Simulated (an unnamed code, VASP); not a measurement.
## CaF2 in two plane-wave programs

One calculation is typed for both programs; each brings its own data sets and cutoff. How far apart do they land? The cell is taken from a series of VASP runs on this material, whose earlier steps may have relaxed, scaled or displaced it; both programs get it as it stands.

Main program and level: unnamed code; plane waves, with VASP 6.6.1 beside it; relaxation of cell and atoms at LDA.

**1. The starting structure**

Symmetry: Fm-3m, No. 225, cubic system. Conventional cell: a = 5.337 Å, b = 5.337 Å, c = 5.337 Å, α = 90.00°, β = 90.00°, γ = 90.00°. Nearest to Ca lie 8 F at 2.31 Å. Nearest to F lie 4 Ca at 2.31 Å. Farther neighbours and most contacts between anions are not listed.

Structure file:

```xyz
3
Lattice="0.0000 2.6684 2.6684 2.6684 0.0000 2.6684 2.6684 2.6684 0.0000" Properties=species:S:1:pos:R:3 pbc="T T T"
Ca    2.6684    2.6684    2.6684
F     4.0025    4.0025    4.0025
F     1.3342    1.3342    1.3342
```

**2. VASP: relaxation of cell and atoms, LDA**

The relaxed volume is the usual yardstick between codes: its relative difference is about their pressure difference at one cell divided by the bulk modulus.

Lines of VASP's logs that name or quote its potential files are left out.

The input, INCAR:

```
SYSTEM = CaF2
PREC = Accurate
ENCUT = 560
EDIFF = 1E-07
NELM = 100
ISMEAR = 0
SIGMA = 0.03
LREAL = .FALSE.
ALGO = Normal
GGA = CA
NBANDS = 18
LORBIT = 11
LWAVE = .FALSE.
LCHARG = .FALSE.
KPAR = 4
IBRION = 2
NSW = 50
ISIF = 3
EDIFFG = -0.002
```

The input, POSCAR:

```
CaF2
1.0
    0.0000000000      2.6683636113      2.6683636113
    2.6683636113      0.0000000000      2.6683636113
    2.6683636113      2.6683636113      0.0000000000
Ca F
1 2
Direct
    0.5000000000      0.5000000000      0.5000000000
    0.7500000000      0.7500000000      0.7500000000
    0.2500000000      0.2500000000      0.2500000000
```

The input, KPOINTS:

```
Automatic mesh
0
Gamma
8 8 8
0 0 0
```

The projector-augmented-wave data sets are Ca_sv and F (LDA family, release 64).

On the command line:

```bash
$ mpirun -np 4 vasp_std
```

Numbers of over 12 decimals in the logs are rounded to 6 here.

The log of the run:

```text
[banner, memory and clock lines left out]
running    4 mpi-ranks, on    1 nodes
 distrk:  each k-point on    1 cores,    4 groups
 distr:  one band on    1 cores,    1 groups

 POSCAR found type information on POSCAR CaF
 POSCAR found :  2 types and       3 ions
 LDA part: xc-table for (Slater(with rela. corr.)+CA(PZ))
 , standard interpolation
 POSCAR, INCAR and KPOINTS ok, starting setup
 FFT: planning ... GRIDC
 FFT: planning ... GRID_SOFT
 FFT: planning ... GRID
 WAVECAR not read
 entering main loop
       N       E                     dE             d eps       ncg     rms          rms(c)
DAV:   1     0.222063263127E+03    0.22206E+03   -0.14417E+04  1044   0.144E+03
DAV:   2    -0.779376586922E+01   -0.22986E+03   -0.22470E+03  1260   0.381E+02
DAV:   3    -0.198553208418E+02   -0.12062E+02   -0.12025E+02  1442   0.898E+01
DAV:   4    -0.202839097906E+02   -0.42859E+00   -0.42836E+00  1530   0.103E+01
DAV:   5    -0.202878148485E+02   -0.39051E-02   -0.39049E-02  1322   0.967E-01    0.770E+00
DAV:   6    -0.190706955416E+02    0.12171E+01   -0.53185E+00  1064   0.165E+01    0.303E+00
DAV:   7    -0.190284975666E+02    0.42198E-01   -0.15665E-01  1214   0.374E+00    0.165E+00
DAV:   8    -0.190082128509E+02    0.20285E-01   -0.31497E-02  1290   0.197E+00    0.169E-01
DAV:   9    -0.190086412328E+02   -0.42838E-03   -0.42162E-03  1438   0.502E-01    0.112E-01
DAV:  10    -0.190087833848E+02   -0.14215E-03   -0.41704E-04  1174   0.173E-01    0.200E-02
DAV:  11    -0.190087891417E+02   -0.57569E-05   -0.23760E-05  1220   0.502E-02    0.966E-03
DAV:  12    -0.190087883183E+02    0.82340E-06   -0.89229E-06  1642   0.282E-02    0.312E-03
DAV:  13    -0.190087884070E+02   -0.88756E-07   -0.10839E-06  1156   0.108E-02    0.196E-03
DAV:  14    -0.190087883469E+02    0.60144E-07   -0.31280E-07  1052   0.416E-03
   1 F= -.19008788E+02 E0= -.19008788E+02  d E =-.190088E+02
 curvature:   0.00 expect dE= 0.000E+00 dE for cont linesearch  0.000E+00
 trial: gam= 0.00000 g(F)=  0.253E-48 g(S)=  0.279E-07 ort = 0.000E+00 (trialstep = 0.100E+01)
 search vector abs. value=  0.280E-07
 reached required accuracy - stopping structural energy minimisation
```

OUTCAR, selected parts (step 2):

```text
ion  position               nearest neighbor table
   1  0.500  0.500  0.500-   3 2.31   3 2.31   3 2.31   2 2.31   3 2.31   2 2.31   2 2.31   2 2.31

  LATTYP: Found a face centered cubic cell.
 ALAT       =     5.3367272226

 Subroutine GETGRP returns: Found 48 space group operations
 (whereof 48 operations were pure point group operations)

The static configuration has the point symmetry O_h .

 Found     29 irreducible k-points:

   k-points           NKPTS =     29   k-points in BZ     NKDIM =     29   number of bands    NBANDS=     18

   dimension x,y,z NGX =    30 NGY =   30 NGZ =   30
   dimension x,y,z NGXF=    60 NGYF=   60 NGZF=   60

   ENCUT  =  560.0 eV  41.16 Ry    6.42 a.u.   7.28  7.28  7.28*2*pi/ulx,y,z

   NELECT =      24.0000    total number of electrons

 k-points in reciprocal lattice and weights: Automatic mesh
   0.00000000  0.00000000  0.00000000       0.002
   0.12500000  0.00000000  0.00000000       0.016
   0.25000000  0.00000000  0.00000000       0.016
   0.37500000  0.00000000  0.00000000       0.016
   0.50000000  0.00000000  0.00000000       0.008
   0.12500000  0.12500000  0.00000000       0.012
   0.25000000  0.12500000  0.00000000       0.047
   0.37500000  0.12500000  0.00000000       0.047
   0.50000000  0.12500000  0.00000000       0.047
[...]
-0.37500000  0.50000000  0.12500000       0.023
  -0.25000000  0.50000000  0.25000000       0.012

 average (electrostatic) potential at core
       1 -44.9562       2 -76.5044       3 -76.5044

 E-fermi :  -0.7273

 k-point     1 :       0.0000    0.0000    0.0000
  band No.  band energies     occupation
    ...
      8      -3.3702      2.00000
      9      -3.3702      2.00000
     10      -1.2369      2.00000
     11      -1.2369      2.00000
     12      -1.2369      2.00000
     13       6.3533      0.00000
     14       8.3191      0.00000
     15       8.3191      0.00000
     16      10.7856      0.00000
     17      10.7856      0.00000
    ...

 k-point     2 :       0.1250    0.0000    0.0000
  band No.  band energies     occupation
    ...
      8      -3.2888      2.00000
      9      -3.2134      2.00000
     10      -1.4419      2.00000
     11      -1.3181      2.00000
     12      -1.3181      2.00000
     13       6.7718      0.00000
     14       8.3607      0.00000
     15       8.3607      0.00000
     16      10.6139      0.00000
     17      10.7356      0.00000
    ...

 k-point     3 :       0.2500    0.0000    0.0000
  band No.  band energies     occupation
    ...
      8      -3.0779      2.00000
      9      -2.8432      2.00000
     10      -1.8677      2.00000
     11      -1.5206      2.00000
     12      -1.5206      2.00000
     13       7.6952      0.00000
     14       8.4573      0.00000
     15       8.4573      0.00000
     16      10.3319      0.00000
     17      10.6162      0.00000
    ...

  Total        0.0007606      0.0007606      0.0007606      0.0000000      0.0000000      0.0000000
  in kB        0.0320720      0.0320720      0.0320720      0.0000000      0.0000000      0.0000000
  external PRESSURE =       0.0320720 kB  Pullay stress =       0.0000000 kB

  energy-cutoff  :      560.00
  volume of cell :       38.00
      direct lattice vectors                 reciprocal lattice vectors
     0.000000000  2.668363611  2.668363611    -0.187380759  0.187380759  0.187380759
     2.668363611  0.000000000  2.668363611     0.187380759 -0.187380759  0.187380759
     2.668363611  2.668363611  0.000000000     0.187380759  0.187380759 -0.187380759

 POSITION                                       TOTAL-FORCE (eV/Angst)
 -----------------------------------------------------------------------------------
      2.66836      2.66836      2.66836         0.000000      0.000000     -0.000000
      4.00255      4.00255      4.00255        -0.000000     -0.000000      0.000000
      1.33418      1.33418      1.33418         0.000000     -0.000000     -0.000000
 -----------------------------------------------------------------------------------
    total drift:                                0.000000     -0.000000      0.000000

  FREE ENERGIE OF THE ION-ELECTRON SYSTEM (eV)
  ---------------------------------------------------
  free  energy   TOTEN  =       -19.0087883469 eV

  energy  without entropy=      -19.0087883469  energy(sigma->0) =      -19.00878835

 reached required accuracy - stopping structural energy minimisation

 total charge
# of ion       s       p       d       tot
------------------------------------------
    1        2.026   5.873   0.258   8.158
    2        1.723   4.377   0.000   6.099
    3        1.723   4.377   0.000   6.099
--------------------------------------------------
tot          5.471  14.627   0.258  20.357

[... 3 further parts left out ...]
```

CONTCAR:

```
CaF2
   1.00000000000000
     0.0000000000000000    2.6683636113000002    2.6683636113000002
     2.6683636113000002    0.0000000000000000    2.6683636113000002
     2.6683636113000002    2.6683636113000002    0.0000000000000000
  Ca              F
     1     2
Direct
     0.5000000000000000    0.5000000000000000    0.5000000000000000
     0.7500000000000000    0.7500000000000000    0.7500000000000000
     0.2500000000000000    0.2500000000000000    0.2500000000000000
```

**3. The unnamed code: relaxation of cell and atoms, LDA**

The unnamed code runs on its default PAW (the set named soft_2) files.

The same cell, functional (in two slightly different forms), mesh and smearing now go to the unnamed code, which takes its cutoff from its data sets.

The input, input.yaml:

```yaml
crystal:
  lattice:
    - [0.0, 2.6683636113, 2.6683636113]
    - [2.6683636113, 0.0, 2.6683636113]
    - [2.6683636113, 2.6683636113, 0.0]
  atoms:
    - { symbol: Ca, position: [0.5, 0.5, 0.5] }
    - { symbol: F, position: [0.75, 0.75, 0.75] }
    - { symbol: F, position: [0.25, 0.25, 0.25] }
hamiltonian:
  xc: lda
  pseudopotentials: { kind: paw }
kpoints:
  mp_grid: { grid: [8, 8, 8] }
scf:
  occupations: { method: gaussian, width: 0.03 }
relax:
  f_tol: 0.01
  max_steps: 60
  cell: { stress_tol: 0.05 }
output:
  forces: true
  stress: true
  write_density: true
  write_potential: true
  elf: true
  volumetric_format: npy
```

On the command line:

```bash
$ dft run input.yaml --threads 4 --pin off --max-ram 9216MiB --backend cpu --events-out ev --progress --plain --runs-dir out
```

The log of the run:

```text
Engine: dft, aarch64-unknown-linux-gnu
Pseudopotentials: kind: paw
Pseudopotential: Ca, paw, valence charge 10, recommended cutoff 420 eV (normal), Ca.paw
Pseudopotential: F, paw, valence charge 7, recommended cutoff 420 eV (normal), F.paw
Functional definition: SPW92
  exchange = slater_x
  correlation = pw_c
Crystal: 3 atoms, lattice volume = 37.998 Å³
Basis set: ecut = 420 eV, 725 PW (Γ)
Bands: 16, of which v1, the nominal top of the filled ones, is band 12 counted from 1 (11 counted from 0)
Symmetry: 48 space group operations
Space group: Fm-3m (ITA 225), of the structure as read, at distance tolerance 3.4e-5 Å
k-points: 29 of 512
Non-local potential: Ca, projectors of the file, l = 0: 3, l = 1: 2, l = 2: 2
Non-local potential: F, projectors of the file, l = 0: 2, l = 1: 2, l = 2: 1
PAW form: soft (Blöchl's): semilocal exchange-correlation on the pseudo side does not see the compensation charge
PAW frozen core: Ca, regenerated for the run's functional, and the local potential with it (the file was generated under x = pbe(κ = 0.804, μ = 0.219515), c = pbe(β = 0.066725))
PAW frozen core: F, regenerated for the run's functional, and the local potential with it (the file was generated under x = pbe(κ = 0.804, μ = 0.219515), c = pbe(β = 0.066725))
PAW one-centre angular grid: Ca, 110 points (default); XC on 64 Gauss nodes
PAW one-centre angular grid: F, 110 points (default); XC on 64 Gauss nodes
Initial density: superposition of atomic densities (neutral atoms: chi_scale 0, normalization atom), corrected by the library's trained network
Initial wavefunctions: pseudopotential atomic-orbital guess
Functional: x = slater, c = lda
SCF iter   1: F=—  HF=-3366.688077 eV  |F-HF|=—  |Δ(HF+E_count)|=         —  Δρ=1.95e-2  dr2=1.03e-1  ethr=1.77e-3  ⟨swp⟩=6.4  Hψ=2847  notcnv=0
preconditioner: auto → none  [insulator: Δε(μ)=7.068 eV  Ē_g=18.351 eV  σ=0.030 eV  W_gap=1.00  n_scr=14 (ndim 8)  ℏωp=28.3 eV  f_vac=0.108  D(μ)=0.00/eV (n_scr^D=0)  ε∞_Penn≈3.4]
SCF iter   2: F=—  HF=-3366.661495 eV  |F-HF|=—  |Δ(HF+E_count)|=   2.66e-2  Δρ=1.01e-2  dr2=1.82e-2  ethr=4.29e-4  ⟨swp⟩=2.0  Hψ=1100  notcnv=0
SCF iter   3: F=—  HF=-3366.655603 eV  |F-HF|=—  |Δ(HF+E_count)|=   5.89e-3  Δρ=2.02e-3  dr2=8.00e-4  ethr=7.59e-5  ⟨swp⟩=2.0  Hψ=787  notcnv=0
SCF iter   4: F=—  HF=-3366.655362 eV  |F-HF|=—  |Δ(HF+E_count)|=   2.41e-4  Δρ=4.93e-4  dr2=2.51e-5  ethr=3.33e-6  ⟨swp⟩=2.8  Hψ=805  notcnv=0
SCF iter   5: F=—  HF=-3366.655353 eV  |F-HF|=—  |Δ(HF+E_count)|=   8.62e-6  Δρ=3.40e-5  dr2=1.73e-7  ethr=1.05e-7  ⟨swp⟩=2.1  Hψ=677  notcnv=0
SCF iter   6: F=-3366.655353 eV  HF=-3366.655353 eV  |F-HF|=3.46e-9  |Δ(HF+E_count)|=   7.03e-9  Δρ=3.92e-6  dr2=4.05e-9  ethr=4.17e-10  ⟨swp⟩=7.6  Hψ=2507  notcnv=0
SCF 1 converged in 6 iterations: F = -3366.655353 eV  dr2 = 4.05e-9
  greatest PAW one-centre occupation: 0.996 electrons in one spin orbital (limit 2), on the Ca atom at site 0 (counted from 0), in its partial waves of l = 0
relax step   1: F+E_penalty+E_count = -3366.65535292 eV  Δ(F+E_penalty+E_count) = +0.000e0 eV  max|allowed force component| = 9.445e-18 eV/Å  Δτ_max = 0.0000 Å  P = -0.608 GPa  Ω = 37.998 Å³  (6 SCF iters, dr2 threshold 1.00e-7 eV, accepted)
[...]
relax step   2: F+E_penalty+E_count = -3366.65672692 eV  Δ(F+E_penalty+E_count) = -1.374e-3 eV  max|allowed force component| = 2.564e-17 eV/Å  Δτ_max = 0.0000 Å  P = -0.093 GPa  Ω = 37.820 Å³  energy of the carried Pulay correction = +9.838e-4 eV  (4 SCF iters, dr2 threshold 3.00e-7 eV, accepted)
[...]
relax step   3: F+E_penalty+E_count = -3366.65691226 eV  Δ(F+E_penalty+E_count) = -1.853e-4 eV  max|allowed force component| = 4.472e-17 eV/Å  Δτ_max = 0.0000 Å  P = +0.001 GPa  Ω = 37.788 Å³  energy of the carried Pulay correction = +1.160e-3 eV  (4 SCF iters, dr2 threshold 2.15e-8 eV, accepted)
[...]
relax step   4: F+E_penalty+E_count = -3366.65596859 eV  Δ(F+E_penalty+E_count) = +9.437e-4 eV  max|allowed force component| = 3.855e-17 eV/Å  Δτ_max = 0.0000 Å  P = -0.055 GPa  Ω = 37.788 Å³  stress off target by 5.48e-2 GPa  SCF on the basis re-selected at this cell (its energy is not comparable with the rows above)  (5 SCF iters)
[...]
relax step   5: F+E_penalty+E_count = -3366.65607348 eV  Δ(F+E_penalty+E_count) = -1.049e-4 eV  max|allowed force component| = 4.857e-17 eV/Å  Δτ_max = 0.0000 Å  P = -0.003 GPa  Ω = 37.770 Å³  energy of the carried Pulay correction = +1.016e-4 eV  (4 SCF iters, dr2 threshold 7.51e-9 eV, accepted)
[...]
relax step   6: F+E_penalty+E_count = -3366.65607348 eV  Δ(F+E_penalty+E_count) = -2.115e-10 eV  max|allowed force component| = 4.395e-17 eV/Å  Δτ_max = 0.0000 Å  P = -0.005 GPa  Ω = 37.770 Å³  stress off target by 4.72e-3 GPa  SCF on the basis re-selected at this cell (its energy is not comparable with the rows above)  (5 SCF iters)
basis re-selected at this cell: Δ(F+E_penalty+E_count) = -2.115e-10 eV, ΔP = -0.002 GPa vs the last step (what re-selecting the basis moved, of the pressure what is left beyond the Pulay correction that the steps carried, after the strain that the cell walked since its last selection, with what the two solves' SCF thresholds leave and, on support functions, any second-order correction that the steps lacked; it is no  [...]
SCF converged after 5 iterations
Free energy (F): -3366.656073 eV
Harris-Foulkes:  -3366.656073 eV  (|F-HF|=4.55e-12)
Internal energy: -3366.656073 eV  (E = F + TS)
E sigma→0 (E₀):  -3366.656073 eV
Fermi energy:    7.344779 eV
--- Per-component energies (eV) ---
  E_band       = -173.912267
  E_kinetic    = 691.833040
  E_local      = -1725.572916  (includes V_loc(G=0)·N_el)
  E_nonlocal   = 218.438323
  E_hartree    = 608.371298
  E_xc         = -293.504425
  E_vxc        = -374.962453  (∫ρ·V_xc dr)
  E_paw        = -1191.637595  (= ΣΔE_a)
  E_vpaw       = -200.394976  (= ΣTr[D̂ρ^β])
  E_aug_tail   = 0.004083  (compensation charges beyond the density's cutoff)
  E_ewald      = -1675.097551
  E_core_change = 0.509669  (= ΣΔE_core)
  E_smearing   = -0.000000  (= −TS)
  E_closure    = 0.000000  (closes the sum)
  Σ components = -3366.656073   (vs F -3366.656073, Δ=0.00e0)
--- Forces (eV/Å), atoms counted from 1 ---
  atom   1  Ca     0.00000000     0.00000000    -0.00000000
  atom   2  F     -0.00000000     0.00000000     0.00000000
  atom   3  F      0.00000000    -0.00000000    -0.00000000
  max |Σ_I F_I| component: 8.10e-18 eV/Å
--- Stress (GPa, compression-positive) ---
       -0.004722      -0.000000      -0.000000
       -0.000000      -0.004722      -0.000000
       -0.000000      -0.000000      -0.004722
  P = ⅓ Tr σ = -0.0047 GPa (-0.047 kbar)
--- Band table (eV; the first three rows and the last of 29) ---
  k-point 0: bands = [... 8 lower, 1.2407, 3.3831, 3.3831, 3.3831, 11.0353, 12.9775, 12.9775, 15.4572]
  k-point 1: bands = [... 8 lower, 1.3986, 3.1779, 3.3011, 3.3011, 11.4536, 13.0193, 13.0193, 15.2852]
  k-point 2: bands = [... 8 lower, 1.7693, 2.7512, 3.0975, 3.0975, 12.3751, 13.1162, 13.1162, 15.0035]
  k-point 28: bands = [... 8 lower, 2.5118, 2.5118, 3.3306, 3.5511, 12.0942, 13.6736, 13.9753, 13.9753]
--- Relaxed structure (4 steps of the walk, 4 accepted, 2 SCFs on fresh bases) ---
  F+E_penalty+E_count = -3366.65607348 eV   max|allowed force component| = 4.395e-17 eV/Å   (the final SCF, on the basis selected at the relaxed cell)
  cell:  # Å, volume = 37.7698 Å³
    - [0, 2.663003, 2.663003]
    - [2.663003, 0, 2.663003]
    - [2.663003, 2.663003, 0]
  atoms:
    - { symbol: Ca, position: [0.500000, 0.500000, 0.500000] }
    - { symbol: F, position: [0.750000, 0.750000, 0.750000] }
    - { symbol: F, position: [0.250000, 0.250000, 0.250000] }
```

Wall time 2.2 s (4 threads of Arm Neoverse V1, shared host); peak memory 0.3 GiB.

**4. Comparison**

Known differences besides the potentials themselves: the two LDA forms differ slightly; both relaxations stop at a tolerance, which leaves soft axes loose, and VASP keeps its plane-wave basis; the cutoff is 420 eV in the unnamed code and 560 eV in VASP; VASP's log shows a relativistic correction to its local exchange, the unnamed code's none; the unnamed code adds a Pulay correction to the stress that steers its cell, VASP none. Total energies have different zeros and are not compared.

Compared:

```
                                         quantity  unnamed  VASP  difference
                                      volume (Å³)   37.77  38.00     -0.60 %
edge a after relaxation, in the typed setting (Å)   3.766  3.774     -0.20 %
```

The walks stopped with 0.00 GPa left in the unnamed code and 0.00 GPa in VASP; each walk ends within a tolerance, so the volume difference is uncertain by about these residues over the bulk modulus, most in soft cells.

**5. Outcome**

| Quantity | Value |
| --- | --- |
| difference in volume (relaxation of cell and atoms, LDA) | -0.60 % |

The difference in volume is -0.60 % (relaxation of cell and atoms, LDA), within the 1.2 % picked in this series as the mark of a large difference, as far as the stopping tolerances let one tell. Such differences can come from data sets, numerical settings and the points named under the comparisons, not from the functional's error against experiment.

[Lines on the potential files, build, host, timing and source positions are cut from VASP's logs without a mark.]

[Logs are printed without paths, hosts, clocks, repeated set-up lines and the standing remarks that a program may print on its own settings, such as how far it seeks lower states.]

[Hosts, paths, dates, database ids (printed as entryN), source tags and the programs' standing remarks are cut or masked in the printed files.]
